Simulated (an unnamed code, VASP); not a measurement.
# DyN in two plane-wave programs

Wanted: the spread between two codes on one cell, functional and k mesh. The cell is taken from a series of VASP runs on this material, whose earlier steps may have relaxed, scaled or displaced it; both programs get it as it stands. Other levels of theory on this material are compared in a session of their own.

Program: the unnamed code. Level of theory: plane waves, with VASP 6.6.1 beside it; band structure at LDA, DFT+U and band structure at r2SCAN, DFT+U. Results are calculated unless marked as measured.

In doubt: a part-filled 4f shell, where there is one, can sit in one of many states, so energies may not be the lowest and differences between runs may mislead; derivatives with an open 4f shell can jump between states, which bears on forces and vibrations.

## (1) Starting point

Symmetry: Fm-3m, No. 225, cubic system. The conventional cell has a = 4.905 Å, b = 4.905 Å, c = 4.905 Å, α = 90.00°, β = 90.00°, γ = 90.00°. Dy has 6 N at 2.45 Å nearest. N has 6 Dy at 2.45 Å nearest. Farther neighbours and most contacts between anions are not listed.

## (2) VASP: band structure, LDA, DFT+U

With cell and atoms fixed, the geometry can't cause a difference; cores, projectors, grids and the points listed under the comparison can.

Lines of VASP's logs that name or quote its potential files are left out.

Input file INCAR:

```
SYSTEM = DyN
PREC = Accurate
ENCUT = 460
EDIFF = 1E-06
NELM = 100
ISMEAR = 0
SIGMA = 0.03
LREAL = .FALSE.
ALGO = Normal
GGA = CA
NBANDS = 25
ISPIN = 2
MAGMOM = 5 0
LDAU = .TRUE.
LDAUTYPE = 2
LDAUL = 3 -1
LDAUU = 6 0
LDAUJ = 0 0
LDAUPRINT = 1
LASPH = .TRUE.
LMAXMIX = 6
LORBIT = 11
LWAVE = .FALSE.
LCHARG = .FALSE.
KPAR = 4
```

Input file POSCAR:

```
DyN
1.0
    0.0000000000      2.4525000000      2.4525000000
    2.4525000000      0.0000000000      2.4525000000
    2.4525000000      2.4525000000      0.0000000000
Dy N
1 1
Direct
    0.0000000000      0.0000000000      0.0000000000
    0.5000000000      0.5000000000      0.5000000000
```

Input file KPOINTS:

```
Automatic mesh
0
Gamma
8 8 8
0 0 0
```

Input file KPOINTS_OPT:

```
Line mode
10
Line-mode
Reciprocal
  0.00000000   0.00000000   0.00000000 GAMMA
  0.50000000   0.00000000   0.50000000 X

  0.50000000   0.00000000   0.50000000 X
  0.50000000   0.25000000   0.75000000 W

  0.50000000   0.25000000   0.75000000 W
  0.37500000   0.37500000   0.75000000 K

  0.37500000   0.37500000   0.75000000 K
  0.00000000   0.00000000   0.00000000 GAMMA

  0.00000000   0.00000000   0.00000000 GAMMA
  0.50000000   0.50000000   0.50000000 L

  0.50000000   0.50000000   0.50000000 L
  0.62500000   0.25000000   0.62500000 U

  0.62500000   0.25000000   0.62500000 U
  0.50000000   0.25000000   0.75000000 W

  0.50000000   0.25000000   0.75000000 W
  0.50000000   0.50000000   0.50000000 L

  0.50000000   0.50000000   0.50000000 L
  0.37500000   0.37500000   0.75000000 K

  0.62500000   0.25000000   0.62500000 U
  0.50000000   0.00000000   0.50000000 X
```

PAW data sets: Dy and N (PBE family, release 64).

Command:

```sh
$ mpirun -np 4 vasp_std
```

Numbers of over 12 decimals in the logs are rounded to 6 here.

What it wrote:

```text
[banner, memory and clock lines left out]
running    4 mpi-ranks, on    1 nodes
 distrk:  each k-point on    1 cores,    4 groups
 distr:  one band on    1 cores,    1 groups

 POSCAR found type information on POSCAR DyN
 POSCAR found :  2 types and       2 ions
|                                                                             |
|               ----> ADVICE to this user running VASP <----                  |
|                                                                             |
|     You enforced a specific xc type in the INCAR file but a different       |
|     [... a line on the potential file left out ...]
|     I HOPE YOU KNOW WHAT YOU ARE DOING!                                     |
|                                                                             |

 LDA part: xc-table for (Slater(with rela. corr.)+CA(PZ))
 , standard interpolation
 POSCAR, INCAR and KPOINTS ok, starting setup
 FFT: planning ... GRIDC
 FFT: planning ... GRID_SOFT
 FFT: planning ... GRID
 WAVECAR not read
 entering main loop
       N       E                     dE             d eps       ncg     rms          rms(c)
DAV:   1     0.127587431202E+03    0.12759E+03   -0.81704E+03  4211   0.513E+03
DAV:   2    -0.170790495123E+01   -0.12930E+03   -0.11173E+03  3973   0.453E+02
DAV:   3    -0.160747510487E+02   -0.14367E+02   -0.13910E+02  3723   0.980E+01
DAV:   4    -0.184085655202E+02   -0.23338E+01   -0.23098E+01  5408   0.247E+01
DAV:   5    -0.184587538378E+02   -0.50188E-01   -0.50159E-01  4216   0.570E+00    0.324E+01
DAV:   6    -0.360737394590E+02   -0.17615E+02   -0.82597E+01  3564   0.348E+02    0.448E+02
DAV:   7    -0.243653877692E+02    0.11708E+02   -0.61004E+00  4360   0.345E+01    0.412E+02
DAV:   8    -0.214746676788E+02    0.28907E+01   -0.10266E+00  5587   0.104E+01    0.326E+02
DAV:   9    -0.172818921431E+02    0.41928E+01   -0.11512E+02  3850   0.121E+02    0.181E+02
DAV:  10    -0.182641621146E+02   -0.98227E+00   -0.10432E+01  5570   0.338E+01    0.275E+01
DAV:  11    -0.185101499209E+02   -0.24599E+00   -0.14105E+00  4905   0.221E+01    0.241E+01
DAV:  12    -0.188228998696E+02   -0.31275E+00   -0.32463E-01  4498   0.202E+01    0.306E+01
DAV:  13    -0.192273219772E+02   -0.40442E+00   -0.29204E-01  5069   0.151E+01    0.338E+01
DAV:  14    -0.184564393417E+02    0.77088E+00   -0.28862E-01  4356   0.139E+01    0.301E+01
[...]
DAV:  41    -0.181450422283E+02    0.54272E-03   -0.72739E-04  3768   0.107E+00    0.625E-01
DAV:  42    -0.181449565175E+02    0.85711E-04   -0.31682E-04  5136   0.401E-01    0.324E-01
DAV:  43    -0.181449654097E+02   -0.88922E-05   -0.51073E-05  4948   0.137E-01    0.263E-01
DAV:  44    -0.181449604043E+02    0.50054E-05   -0.72471E-06  5170   0.420E-02    0.134E-01
DAV:  45    -0.181449592612E+02    0.11431E-05   -0.77728E-07  2363   0.283E-02    0.984E-02
DAV:  46    -0.181449576541E+02    0.16070E-05   -0.13731E-06  2316   0.350E-02    0.547E-02
DAV:  47    -0.181449589518E+02   -0.12977E-05   -0.48043E-07  1965   0.243E-02    0.412E-02
DAV:  48    -0.181449585042E+02    0.44762E-06   -0.43393E-07  1612   0.181E-02
   1 F= -.18144959E+02 E0= -.18143701E+02  d E =-.251417E-02  mag=     5.0036
 Start KPOINTS_OPT (optional k-point list driver)
k-point batch [1-29\100]
       N       E                     dE             ncg
DAV:   1    -0.173166175902E+04   -0.25411E+05     4094
DAV:   2    -0.523827264010E+04   -0.35066E+04     4037
DAV:   3    -0.563953474898E+04   -0.40126E+03     3598
DAV:   4    -0.570373678315E+04   -0.64202E+02     5315
DAV:   5    -0.570561278574E+04   -0.18760E+01     4123
DAV:   6    -0.570577635283E+04   -0.16357E+00     4950
DAV:   7    -0.570578042030E+04   -0.40675E-02     4074
DAV:   8    -0.570578060306E+04   -0.18276E-03     4932
DAV:   9    -0.570578060759E+04   -0.45249E-05     3221
DAV:  10    -0.570578060780E+04   -0.21176E-06     2202
[...]
k-point batch [88-100\100]
       N       E                     dE             ncg
DAV:   1     0.136249264789E+05   -0.13431E+05     1866
DAV:   2     0.121340097767E+05   -0.14909E+04     1788
DAV:   3     0.119481463487E+05   -0.18586E+03     1644
DAV:   4     0.119200681703E+05   -0.28078E+02     2369
DAV:   5     0.119191916329E+05   -0.87654E+00     1835
DAV:   6     0.119191183544E+05   -0.73279E-01     2226
DAV:   7     0.119191162053E+05   -0.21491E-02     1855
DAV:   8     0.119191160970E+05   -0.10828E-03     2207
DAV:   9     0.119191160936E+05   -0.34564E-05     1432
DAV:  10     0.119191160934E+05   -0.17033E-06      903
```

Hardware: 4 MPI ranks of AMD EPYC 7R43 (Zen 3), shared host.

OUTCAR, selected parts (step 2):

```text
ion  position               nearest neighbor table
   1  0.000  0.000  0.000-   2 2.45   2 2.45   2 2.45   2 2.45   2 2.45   2 2.45
   2  0.500  0.500  0.500-   1 2.45   1 2.45   1 2.45   1 2.45   1 2.45   1 2.45

  LATTYP: Found a face centered cubic cell.
 ALAT       =     4.9050000000

 Subroutine GETGRP returns: Found 48 space group operations
 (whereof 48 operations were pure point group operations)

The static configuration has the point symmetry O_h .

 Found     29 irreducible k-points:

   k-points           NKPTS =     29   k-points in BZ     NKDIM =     29   number of bands    NBANDS=     25

   dimension x,y,z NGX =    24 NGY =   24 NGZ =   24
   dimension x,y,z NGXF=    48 NGYF=   48 NGZF=   48

   ENCUT  =  460.0 eV  33.81 Ry    5.81 a.u.   6.07  6.07  6.07*2*pi/ulx,y,z

   NELECT =      25.0000    total number of electrons

 k-points in reciprocal lattice and weights: Automatic mesh
   0.00000000  0.00000000  0.00000000       0.002
   0.12500000  0.00000000  0.00000000       0.016
   0.25000000  0.00000000  0.00000000       0.016
   0.37500000  0.00000000  0.00000000       0.016
   0.50000000  0.00000000  0.00000000       0.008
   0.12500000  0.12500000  0.00000000       0.012
   0.25000000  0.12500000  0.00000000       0.047
   0.37500000  0.12500000  0.00000000       0.047
   0.50000000  0.12500000  0.00000000       0.047
[...]
-0.37500000  0.50000000  0.12500000       0.023
  -0.25000000  0.50000000  0.25000000       0.012

atom =   1  type =  1  l = 3

 onsite density matrix

spin component  1

  1.0000  0.0000  0.0020 -0.0000  0.0000  0.0000  0.0000
  0.0000  0.9951 -0.0000  0.0000  0.0000  0.0000  0.0000
  0.0020 -0.0000  0.9990 -0.0000 -0.0000  0.0000  0.0000
 -0.0000  0.0000 -0.0000  1.0015  0.0000  0.0000 -0.0000
  0.0000  0.0000 -0.0000  0.0000  0.9990 -0.0000 -0.0020
  0.0000  0.0000  0.0000  0.0000 -0.0000  0.9974  0.0000
  0.0000  0.0000  0.0000 -0.0000 -0.0020  0.0000  1.0000

spin component  2

  0.4560 -0.0000  0.3498 -0.0000  0.0000  0.0000 -0.0000
 -0.0000  0.0010  0.0000 -0.0000 -0.0000  0.0000 -0.0000
  0.3498  0.0000  0.2754 -0.0000 -0.0000 -0.0000  0.0000
 -0.0000 -0.0000 -0.0000  0.7270 -0.0000 -0.0000  0.0000
  0.0000 -0.0000 -0.0000 -0.0000  0.2754  0.0000 -0.3498
  0.0000  0.0000 -0.0000 -0.0000  0.0000  0.0044 -0.0000
 -0.0000 -0.0000  0.0000  0.0000 -0.3498 -0.0000  0.4560

 occupancies and eigenvectors

  o =  0.0010  v =  0.0000  0.0000  0.0000  0.0000  0.0000  0.0000  0.0000  0.0000 -1.0000 -0.0000 -0.0000 -0.0000  0.0000 -0.0000      0.0000  0.0000  0.0000  0.0000  0.0000  0.0000  0.0000  0.0000  0.0000  0.0000  0.0000  0.0000  0.0000  0.0000
  o =  0.0044  v =  0.0000  0.0000  0.0000  0.0000  0.0000  0.0000  0.0000  0.0000 -0.0000 -0.0000  0.0000  0.7906  0.0004  0.6124      0.0000  0.0000  0.0000  0.0000  0.0000  0.0000  0.0000  0.0000  0.0000  0.0000  0.0000  0.0000  0.0000  0.0000
  o =  0.0044  v =  0.0000  0.0000  0.0000  0.0000  0.0000  0.0000  0.0000  0.6124  0.0000 -0.7906  0.0000 -0.0000 -0.0000  0.0000      0.0000  0.0000  0.0000  0.0000  0.0000  0.0000  0.0000  0.0000  0.0000  0.0000  0.0000  0.0000  0.0000  0.0000
  o =  0.0044  v =  0.0000  0.0000  0.0000  0.0000  0.0000  0.0000  0.0000  0.0000  0.0000 -0.0000  0.0000 -0.0003  1.0000 -0.0002      0.0000  0.0000  0.0000  0.0000  0.0000  0.0000  0.0000  0.0000  0.0000  0.0000  0.0000  0.0000  0.0000  0.0000
  o =  0.7270  v =  0.0000  0.0000  0.0000  0.0000  0.0000  0.0000  0.0000  0.0000  0.0000  0.0000 -0.0005 -0.6124 -0.0000  0.7906      0.0000  0.0000  0.0000  0.0000  0.0000  0.0000  0.0000  0.0000  0.0000  0.0000  0.0000  0.0000  0.0000  0.0000
  o =  0.7270  v =  0.0000  0.0000  0.0000  0.0000  0.0000  0.0000  0.0000 -0.7906  0.0000 -0.6124  0.0000 -0.0000 -0.0000  0.0000      0.0000  0.0000  0.0000  0.0000  0.0000  0.0000  0.0000  0.0000  0.0000  0.0000  0.0000  0.0000  0.0000  0.0000
  o =  0.7270  v =  0.0000  0.0000  0.0000  0.0000  0.0000  0.0000  0.0000  0.0000 -0.0000  0.0000  1.0000 -0.0003 -0.0000  0.0004      0.0000  0.0000  0.0000  0.0000  0.0000  0.0000  0.0000  0.0000  0.0000  0.0000  0.0000  0.0000  0.0000  0.0000
  o =  0.9951  v = -0.0000 -1.0000  0.0000  0.0000  0.0000 -0.0000  0.0000  0.0000  0.0000  0.0000  0.0000  0.0000  0.0000  0.0000      0.0000  0.0000  0.0000  0.0000  0.0000  0.0000  0.0000  0.0000  0.0000  0.0000  0.0000  0.0000  0.0000  0.0000
  o =  0.9974  v = -0.0000  0.0000  0.0000  0.0000 -0.0005 -1.0000 -0.0004  0.0000  0.0000  0.0000  0.0000  0.0000  0.0000  0.0000      0.0000  0.0000  0.0000  0.0000  0.0000  0.0000  0.0000  0.0000  0.0000  0.0000  0.0000  0.0000  0.0000  0.0000
  o =  0.9974  v =  0.6124 -0.0000 -0.7906  0.0000 -0.0029  0.0000 -0.0023  0.0000  0.0000  0.0000  0.0000  0.0000  0.0000  0.0000      0.0000  0.0000  0.0000  0.0000  0.0000  0.0000  0.0000  0.0000  0.0000  0.0000  0.0000  0.0000  0.0000  0.0000
  o =  0.9974  v = -0.0023 -0.0000  0.0029 -0.0000 -0.7906  0.0006 -0.6124  0.0000  0.0000  0.0000  0.0000  0.0000  0.0000  0.0000      0.0000  0.0000  0.0000  0.0000  0.0000  0.0000  0.0000  0.0000  0.0000  0.0000  0.0000  0.0000  0.0000  0.0000
  o =  1.0015  v =  0.7906  0.0000  0.6124 -0.0000  0.0000  0.0000  0.0000  0.0000  0.0000  0.0000  0.0000  0.0000  0.0000  0.0000      0.0000  0.0000  0.0000  0.0000  0.0000  0.0000  0.0000  0.0000  0.0000  0.0000  0.0000  0.0000  0.0000  0.0000
  o =  1.0015  v =  0.0000  0.0000  0.0000  0.0019  0.6124 -0.0000 -0.7906  0.0000  0.0000  0.0000  0.0000  0.0000  0.0000  0.0000      0.0000  0.0000  0.0000  0.0000  0.0000  0.0000  0.0000  0.0000  0.0000  0.0000  0.0000  0.0000  0.0000  0.0000
  o =  1.0015  v = -0.0000 -0.0000 -0.0000 -1.0000  0.0012 -0.0000 -0.0015  0.0000  0.0000  0.0000  0.0000  0.0000  0.0000  0.0000      0.0000  0.0000  0.0000  0.0000  0.0000  0.0000  0.0000  0.0000  0.0000  0.0000  0.0000  0.0000  0.0000  0.0000

 average (electrostatic) potential at core
       1 -37.5308       2 -63.6047

 E-fermi :   3.2669

 spin component 1
 k-point     1 :       0.0000    0.0000    0.0000
  band No.  band energies     occupation
    ...
      8      -2.2188      1.00000
      9      -2.2188      1.00000
     10      -1.8451      1.00000
     11      -1.8451      1.00000
     12      -1.8451      1.00000
     13       3.2732      0.38337
     14       3.2732      0.38337
     15       3.2732      0.38337
     16       6.2759      0.00000
     17       6.2759      0.00000
    ...

 k-point     2 :       0.1250    0.0000    0.0000
  band No.  band energies     occupation
    ...
     11      -1.8180      1.00000
     12      -1.8180      1.00000
     13       2.3304      1.00000
     14       2.7420      1.00000
     15       2.7420      1.00000
     16       6.3949      0.00000
     17       6.6831      0.00000
     18       6.6831      0.00000
     19       7.8323      0.00000
     20       9.4287      0.00000
    ...

 k-point     3 :       0.2500    0.0000    0.0000
  band No.  band energies     occupation
    ...
     11      -1.7391      1.00000
     12      -1.7391      1.00000
     13       0.7752      1.00000
     14       1.7897      1.00000
     15       1.7897      1.00000
     16       6.8468      0.00000
     17       7.7292      0.00000
     18       7.7292      0.00000
     19       9.4524      0.00000
     20      11.1713      0.00000
    ...

 k-point     4 :       0.3750    0.0000    0.0000
  band No.  band energies     occupation
    ...
     11      -1.6326      1.00000
     12      -1.6326      1.00000
     13      -0.5184      1.00000
     14       1.0371      1.00000
     15       1.0371      1.00000
     16       7.8650      0.00000
     17       9.0641      0.00000
     18       9.0641      0.00000
     19      10.4181      0.00000
     20      13.0217      0.00000
    ...

 k-point     5 :       0.5000    0.0000    0.0000
  band No.  band energies     occupation
    ...
     11      -1.5755      1.00000
     12      -1.5246      1.00000
     13      -1.1938      1.00000
     14       0.7508      1.00000
     15       0.7508      1.00000
     16       8.8370      0.00000
     17       9.7959      0.00000
     18       9.7959      0.00000
     19      10.1292      0.00000
     20      14.1010      0.00000
    ...

 k-point     6 :       0.1250    0.1250    0.0000
  band No.  band energies     occupation
    ...
     11      -1.8172      1.00000
     12      -1.8172      1.00000
     13       1.7748      1.00000
     14       2.9803      1.00000
     15       2.9803      1.00000
     16       5.5967      0.00000
     17       7.2462      0.00000
     18       7.2462      0.00000
     19       7.5872      0.00000
     20       8.8769      0.00000
    ...

  Total       -1.6920211     -1.6920211     -1.6920211     -0.0000000     -0.0000000     -0.0000000
  in kB      -91.8881076    -91.8881076    -91.8881076     -0.0000000     -0.0000000     -0.0000000
  external PRESSURE =     -91.8881076 kB  Pullay stress =       0.0000000 kB

  energy-cutoff  :      460.00
  volume of cell :       29.50
      direct lattice vectors                 reciprocal lattice vectors
     0.000000000  2.452500000  2.452500000    -0.203873598  0.203873598  0.203873598
     2.452500000  0.000000000  2.452500000     0.203873598 -0.203873598  0.203873598
     2.452500000  2.452500000  0.000000000     0.203873598  0.203873598 -0.203873598

 POSITION                                       TOTAL-FORCE (eV/Angst)
 -----------------------------------------------------------------------------------
      0.00000      0.00000      0.00000        -0.000000     -0.000000     -0.000000
      2.45250      2.45250      2.45250         0.000000      0.000000      0.000000
 -----------------------------------------------------------------------------------
    total drift:                                0.000000     -0.000000     -0.000000

  FREE ENERGIE OF THE ION-ELECTRON SYSTEM (eV)
  ---------------------------------------------------
  free  energy   TOTEN  =       -18.1449585042 eV

  energy  without entropy=      -18.1424443323  energy(sigma->0) =      -18.14370142

 total charge
# of ion       s       p       d       f       tot
--------------------------------------------------
    1        2.100   5.896   0.619   9.175  17.789
    2        1.240   2.366   0.000   0.000   3.606
--------------------------------------------------
tot          3.339   8.262   0.619   9.175  21.395

 magnetization (x)
# of ion       s       p       d       f       tot
--------------------------------------------------
    1        0.004  -0.044   0.035   4.795   4.790
    2       -0.000   0.079   0.000   0.000   0.079
--------------------------------------------------
tot          0.003   0.035   0.035   4.795   4.868

[... 6 further parts left out ...]
```

DFT+U on an f shell has many metastable occupations, and no search among them was made.

[end of part 1 of 2]

[Lines on the potential files, build, host, timing and source positions are cut from VASP's logs without a mark.]

[Logs are printed without paths, hosts, clocks, repeated set-up lines and the standing remarks that a program may print on its own settings, such as how far it seeks lower states.]

[Hosts, paths, dates, database ids (printed as entryN), source tags and the programs' standing remarks are cut or masked in the printed files.]
